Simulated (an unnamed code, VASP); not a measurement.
# Cross-check of ZrS2 between VASP and the unnamed code, part 3 of 3

One calculation is typed for both programs; each brings its own data sets and cutoff. How far apart do they land? The cell is taken from a series of VASP runs on this material, whose earlier steps may have relaxed, scaled or displaced it; both programs get it as it stands.

VASP 6.6.1 and the unnamed code.

So far. Step 2 (VASP: band structure, HSE06): The k-mesh is coarse for exact exchange; levels may shift by about 0.1 eV on a finer one. Step 4 (Differences): The forces differ by 3.5 meV/Å r.m.s., which is 1.3 % of the r.m.s. force of 0.27 eV/Å (both taken over all components). Among the levels compared at these points, filled levels agree within 10 meV and empty ones within 10 meV.

## Step 5: VASP: band structure, r2SCAN-EpsX with an exact-exchange share of 0.102 (continued)

Level of this step: r2SCAN-EpsX, exact-exchange share 1/9.771; plane waves and PAW (Zr_sv, S) (VASP).

Numbers of over 12 decimals in the logs are rounded to 6 here.

OUTCAR, selected parts (step 5):

```text
 POSITION                                       TOTAL-FORCE (eV/Angst)
 -----------------------------------------------------------------------------------
      0.00000      0.00000      0.00000        -0.000000      0.000000      0.000000
     -0.00000      2.11397      1.38630         0.000000      0.000000      0.675697
      1.83075      1.05698      4.44070         0.000000     -0.000000     -0.675697
 -----------------------------------------------------------------------------------
    total drift:                                0.000000     -0.000000     -0.000001

  FREE ENERGIE OF THE ION-ELECTRON SYSTEM (eV)
  ---------------------------------------------------
  free  energy   TOTEN  =       -44.2790613913 eV

  energy  without entropy=      -44.2790613912  energy(sigma->0) =      -44.27906139

[... 2 parts as in an earlier step ...]

[... 1 further part left out ...]
[key lines of the parts left out:]
E-fermi :   4.3012
```

The k-mesh is coarse for unscreened exact exchange, which converges slowly with it.

## Step 6: unnamed code: band structure, r2SCAN-EpsX with an exact-exchange share of 0.102

The same cell, functional, mesh and smearing now go to the unnamed code, which takes its cutoff from its data sets.

The cell is taken from a series of VASP runs on this material, whose earlier steps may have relaxed, scaled or displaced it; both programs get it as it stands.

The input, input.yaml:

```yaml
crystal:
  lattice:
    - [3.6614999931, 0.0, 0.0]
    - [-1.8307499965, 3.17095201, 0.0]
    - [0.0, 0.0, 5.827]
  atoms:
    - { symbol: Zr, position: [0.0, 0.0, 0.0] }
    - { symbol: S, position: [0.3333333333, 0.6666666667, 0.23790997] }
    - { symbol: S, position: [0.6666666667, 0.3333333333, 0.76209003] }
hamiltonian:
  xc: { exchange: r2scan, correlation: r2scan, exx: { coeff: 0.102 } }
  pseudopotentials: { kind: paw }
kpoints:
  mp_grid: { grid: [5, 5, 3] }
  band_path:
    path:
      - [0.0, 0.0, 0.0]
      - [0.11111, 0.0, 0.0]
      - [0.44444, 0.0, 0.0]
      - [0.38889, 0.22222, 0.0]
      - [0.18519, 0.18519, 0.0]
      - [0.0, 0.0, 0.11111]
      - [0.0, 0.0, 0.5]
      - [0.44444, 0.0, 0.5]
      - [0.5, 0.0, 0.5]
      - [0.38889, 0.22222, 0.5]
      - [0.18519, 0.18519, 0.5]
      - [0.5, 0.0, 0.38889]
      - [0.33333, 0.33333, 0.0]
      - [0.33333, 0.33333, 0.5]
    npoints: 1
scf:
  occupations: { method: gaussian, width: 0.03 }
  n_extra_bands: 7
output:
  forces: true
  stress: true
  eigenvalues: true
  write_density: true
  write_potential: true
  elf: true
  volumetric_format: npy
```

The run is started by

```console
dft run input.yaml --threads 4 --pin off --max-ram 9216MiB --backend cpu --events-out ev --progress --plain --runs-dir out
```

What it wrote:

```text
[...]
Crystal: 3 atoms, lattice volume = 67.654 Å³
Basis set: ecut = 500 eV, 1725 PW (Γ), exchange–correlation on 108×108×180 points (64 copies of the dense FFT grid, shifted against one another)
Bands: 19, of which v1, the nominal top of the filled ones, is band 12 counted from 1 (11 counted from 0)
Symmetry: 12 space group operations
[...]
k-points: 12 of 75
[...]
--- Band table (eV; the first three rows and the last of 12) ---
  k-point 0: bands = [... 8 lower, 3.2585, 6.4404, 6.4404, 6.6221, 9.0534, 9.0534, 10.2173, 12.8270, ... 3 higher]
  k-point 1: bands = [... 8 lower, 3.2856, 5.3226, 6.3420, 6.3420, 9.0248, 9.0248, 10.5327, 13.1282, ... 3 higher]
  k-point 2: bands = [... 8 lower, 3.5093, 4.4950, 5.6463, 6.5009, 9.1370, 10.0621, 10.5830, 12.3793, ... 3 higher]
  k-point 11: bands = [... 8 lower, 3.8475, 4.1523, 4.5358, 5.2136, 9.4126, 10.7978, 10.9040, 12.7066, ... 3 higher]
[key lines of the parts left out:]
Free energy (F): -6011.566194 eV
Fermi energy:    7.633587 eV
P = ⅓ Tr σ = 4.8100 GPa (48.100 kbar)
```

Run time: 58 s. Hardware: 4 threads of Arm Neoverse V1, shared host; peak memory 1.4 GiB; 3.6 min of CPU time.

## Step 7: Side by side

What differs besides the data sets and the points named for the pairs above, as far as they apply: the cutoff is 500 eV in the unnamed code and 350 eV in VASP. Total energies have different zeros and are not compared.

Both answers:

| quantity | unnamed code | VASP | difference |
| --- | --- | --- | --- |
| gap over the path points (eV) | 1.877 | 1.877 | +0.001 |

Forces (eV/Å; atoms numbered as in POSCAR):

| atom | unnamed code x, y, z | VASP x, y, z |
| --- | --- | --- |
| Zr1 | 0.000, 0.000, 0.000 | 0.000, 0.000, 0.000 |
| S2 | 0.000, 0.000, 0.669 | 0.000, 0.000, 0.676 |
| S3 | 0.000, 0.000, -0.669 | 0.000, 0.000, -0.676 |

Levels at points of the path, from each program's valence-band top (eV; 4 filled, then empty):

| k (reciprocal lattice) | unnamed code | VASP |
| --- | --- | --- |
| 0.000 0.000 0.000 | -3.41 -0.23 -0.23 -0.04 2.39 2.39 3.55 | -3.40 -0.23 -0.23 -0.04 2.40 2.40 3.55 |
| 0.111 0.000 0.000 | -3.32 -1.02 -0.57 0.00 2.52 2.81 3.66 | -3.31 -1.02 -0.57 0.00 2.52 2.82 3.66 |
| 0.444 0.000 0.000 | -2.94 -2.71 -1.84 -1.50 2.08 4.24 4.54 | -2.93 -2.71 -1.84 -1.50 2.08 4.25 4.55 |
| 0.389 0.222 0.000 | -3.02 -2.38 -2.38 -1.64 2.92 4.19 4.22 | -3.02 -2.39 -2.39 -1.64 2.92 4.20 4.23 |
| 0.185 0.185 0.000 | -3.53 -2.69 -2.06 -0.73 2.86 3.56 4.52 | -3.53 -2.68 -2.06 -0.73 2.86 3.56 4.52 |
| 0.000 0.000 0.111 | -3.40 -0.24 -0.24 -0.24 2.38 2.38 3.62 | -3.40 -0.24 -0.24 -0.24 2.39 2.39 3.62 |
| 0.000 0.000 0.500 | -3.37 -1.89 -0.36 -0.36 2.35 2.35 3.92 | -3.36 -1.88 -0.36 -0.36 2.36 2.36 3.92 |
| 0.444 0.000 0.500 | -3.08 -2.39 -1.27 -0.91 1.91 4.23 4.51 | -3.08 -2.39 -1.27 -0.91 1.91 4.24 4.52 |
| 0.500 0.000 0.500 | -3.09 -2.48 -1.25 -0.88 1.88 4.25 4.54 | -3.08 -2.48 -1.25 -0.88 1.88 4.26 4.55 |
| 0.389 0.222 0.500 | -2.88 -2.54 -2.06 -1.48 2.83 4.06 4.21 | -2.88 -2.54 -2.07 -1.49 2.83 4.07 4.21 |

The forces differ by 3.3 meV/Å r.m.s., which is 1.0 % of the r.m.s. force of 0.32 eV/Å (both taken over all components). Among the levels compared at these points, filled levels agree within 9 meV and empty ones within 10 meV.

## Step 8: Results

| Item | Value |
| --- | --- |
| difference in gap over the path points (band structure, HSE06) | 0.0034 eV |
| difference in gap over the path points (band structure, r2SCAN-EpsX with an exact-exchange share of 0.102) | 7.0e-4 eV |

The difference in gap over the path points is 0.0034 eV (band structure, HSE06), within the 0.08 eV picked in this series as the mark of a large difference. How closely two codes agree says nothing of how well the functional describes the real material.

[Lines on the potential files, build, host, timing and source positions are cut from VASP's logs without a mark.]

[Logs are printed without paths, hosts, clocks, repeated set-up lines and the standing remarks that a program may print on its own settings, such as how far it seeks lower states.]

[Hosts, paths, dates, database ids (printed as entryN), source tags and the programs' standing remarks are cut or masked in the printed files.]
